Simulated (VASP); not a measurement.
# GdSe (Fm-3m) in VASP: notebook, part 9 of 9

VASP 6.6.1.

## (102) Band structure, PBE+U, collinear spin, random start (cell strained at random at fixed volume)

File run.py:

```python
from ase import Atoms
from ase.calculators.vasp import Vasp
from ase.dft.bandgap import bandgap

atoms = Atoms(
    ['Gd', 'Se'],
    cell=[[0.060073, 2.94513, 2.869134], [2.893768, 0.009691, 2.919516], [2.853568, 2.955313, 0.049891]],
    scaled_positions=[[0.0, 0.0, 0.0], [0.5, 0.5, 0.5]],
    pbc=True,
)
atoms.set_initial_magnetic_moments([-5.84, 0.0])
calc = Vasp(
    directory='calc',
    xc='lda',
    pp='PBE',
    setups='recommended',
    prec='Accurate',
    encut=520,
    ediff=1e-07,
    ismear=-1,
    sigma=0.02,
    lreal=False,
    lasph=True,
    nelm=100,
    algo='Fast',
    isif=2,
    lwave=False,
    lcharg=True,
    ispin=2,
    lorbit=11,
    lmaxmix=6,
    ldautype=2,
    ldauprint=1,
    ldau_luj={'Gd': {'L': 3, 'U': 5, 'J': 0.5}},
    kpts=[8, 8, 8],
    gamma=True,
)
atoms.calc = calc

print('energy (eV):', atoms.get_potential_energy())
print('free energy (eV):', atoms.get_potential_energy(force_consistent=True))
efermi = calc.get_fermi_level()
print('Fermi level (eV):', efermi)
path = atoms.cell.bandpath(npoints=60, eps=1e-4)
print('path:', path.path)
calc.set(kpts=path.kpts, reciprocal=True, icharg=11, isym=0, lcharg=False)
calc.calculate(atoms)
print('gap on the path (eV):', bandgap(calc, efermi=efermi)[0])
print('direct gap on the path (eV):', bandgap(calc, efermi=efermi, direct=True)[0])
```

Potentials or basis: VASP PAW PBE potentials, release 64 (Gd_3, Se), 4f in core.

Command:

```
python run.py
```

It took 14 min on 1 thread of Intel Xeon Platinum 8175M at 2.50GHz (Skylake/Cascade Lake), shared host; peak memory 0.24 GiB.

It converged, with:

* Band gap along the path: none (metal or under the smearing width)
* Net moment: 0.00 μB per cell

Levels at the corners of the path, in eV from the Fermi level:
Spin up:
```
point  band 4  band 5  band 6  band 7  band 8  band 9  band 10  band 11  band 12  band 13
    X  -13.93   -6.81   -4.91   -4.77    2.04    2.26     2.48     2.57     4.76     5.76
    Γ  -15.09   -3.02   -2.99   -2.82   -0.44   -0.31     0.05     0.31     0.70     1.00
    Y  -13.92   -6.81   -4.95   -4.78    2.02    2.23     2.50     2.65     4.76     5.72
    L  -14.56   -5.20   -3.71   -3.47   -2.22    1.77     2.67     3.49     3.55     3.66
    Γ  -15.09   -3.02   -2.99   -2.82   -0.44   -0.31     0.05     0.31     0.70     1.00
    Z  -13.89   -6.79   -5.08   -4.94    1.95    2.34     2.47     2.91     4.76     5.87
    N  -14.52   -5.00   -3.75   -3.72   -2.22    1.83     2.55     3.38     3.66     3.83
    Γ  -15.09   -3.02   -2.99   -2.82   -0.44   -0.31     0.05     0.31     0.70     1.00
    M  -14.53   -5.05   -3.73   -3.66   -2.21    1.78     2.59     3.36     3.67     3.82
    R  -13.90   -6.79   -5.07   -4.89    1.96    2.34     2.38     2.94     4.76     5.87
    Γ  -15.09   -3.02   -2.99   -2.82   -0.44   -0.31     0.05     0.31     0.70     1.00
```
Spin down:
```tsv
point	band 5	band 6	band 7	band 8	band 9	band 10	band 11	band 12
X	-6.81	-4.91	-4.77	2.04	2.26	2.48	2.57	4.76
Γ	-3.02	-2.99	-2.82	-0.44	-0.31	0.05	0.31	0.70
Y	-6.81	-4.95	-4.78	2.02	2.23	2.50	2.65	4.76
L	-5.20	-3.71	-3.47	-2.22	1.77	2.67	3.49	3.55
Γ	-3.02	-2.99	-2.82	-0.44	-0.31	0.05	0.31	0.70
Z	-6.79	-5.08	-4.94	1.95	2.34	2.47	2.91	4.76
N	-5.00	-3.75	-3.72	-2.22	1.83	2.55	3.38	3.66
Γ	-3.02	-2.99	-2.82	-0.44	-0.31	0.05	0.31	0.70
M	-5.05	-3.73	-3.66	-2.21	1.78	2.59	3.36	3.67
R	-6.79	-5.07	-4.89	1.96	2.34	2.38	2.94	4.76
Γ	-3.02	-2.99	-2.82	-0.44	-0.31	0.05	0.31	0.70
```

Caveat: ASE's xc='lda' writes no GGA tag, so the PBE potentials set the functional and the run is PBE; the log is that of the step along the path at fixed density, whose energy, stress, charges and moments have no meaning; U is put on an f shell that these potentials keep in the core, so it has next to no effect; spin-orbit coupling is left out, which moves the levels of the heavy elements; the 4f electrons are frozen in the core as for a trivalent ion, so they carry no moment and show no levels. The state reached can hang on the start; a lower one may exist.

## (103) For comparison

An earlier run on the cell as given: functional PBE; potentials or basis VASP PAW PBE potentials, release 64 (Gd, Se); cutoff 520 eV; k mesh 8 × 8 × 8; occupations fermi-dirac, width 0.05 eV; collinear spin, ferromagnetic start; starting moments [7.0, 0.0] μB.

* Pressure: 3.3 GPa
* Band gap on the k mesh: none (metal or under the smearing width)
* Net moment: 6.75 μB per cell
* Site moments: Gd +6.62; Se -0.03 μB
* Valence electrons inside the program's atomic spheres: Gd 15.28; Se 3.96

## (104) Overview

| task | level | potentials or basis | spin | U | cell | k mesh | cutoff (eV) | smearing | k mesh for the DOS | occupations for the DOS | LDAUTYPE | hund's J | other keys | moment (μB) |
| --- | --- | --- | --- | --- | --- | --- | --- | --- | --- | --- | --- | --- | --- | --- |
| band structure | revPBE+D3+U | VASP PAW PBE potentials, release 64 (Gd_3, Se), 4f in core | collinear, random start | Gd f U = 5 eV | as given | 8 × 8 × 8 | 520 | fermi-dirac 0.05 eV | - | - | - | - | IMIX = 1; AMIX = 0.2 | 0.00 |
| density of states | PBE+D2 | VASP PAW PBE potentials, release 64 (Gd_3, Se), 4f in core | collinear, ferromagnetic start | - | as given | 4 × 4 × 4 | 600 | tetrahedron 0.05 eV | 6 × 6 × 6 | tetrahedron | - | - | k = 4 × 4 × 4; MAXMIX = 40; ADDGRID = yes | 0.00 |
| band structure | PBE+U | VASP PAW PBE potentials, release 64 (Gd_3, Se), 4f in core | collinear, random start | Gd f U = 5 eV, J = 0.5 eV | cell strained at random at fixed volume | 8 × 8 × 8 | 520 | fermi-dirac 0.02 eV | - | - | 2 | 0.5 | - | 0.00 |
| single point | PBE | VASP PAW PBE potentials, release 64 (Gd, Se) | collinear, ferromagnetic start | - | as given | 8 × 8 × 8 | 520 | fermi-dirac 0.05 eV | - | - | - | - | - | 6.75 |

Caveats: spin-orbit coupling is left out, which moves the levels of the heavy elements; the 4f electrons are frozen in the core as for a trivalent ion, so they carry no moment and show no levels (some runs); U is put on an f shell that these potentials keep in the core, so it has next to no effect (some runs); pairwise dispersion overbinds metals, which lowers pressure and volume (some runs); the PAW data sets were made with another functional, which shifts forces and pressure a little (some runs); atom-pairwise D2, TS and ULG terms overbind metals (some runs); tetrahedron occupations give inexact forces and stress in metals (some runs).

Absolute energies hang on the potentials; compare differences alone.
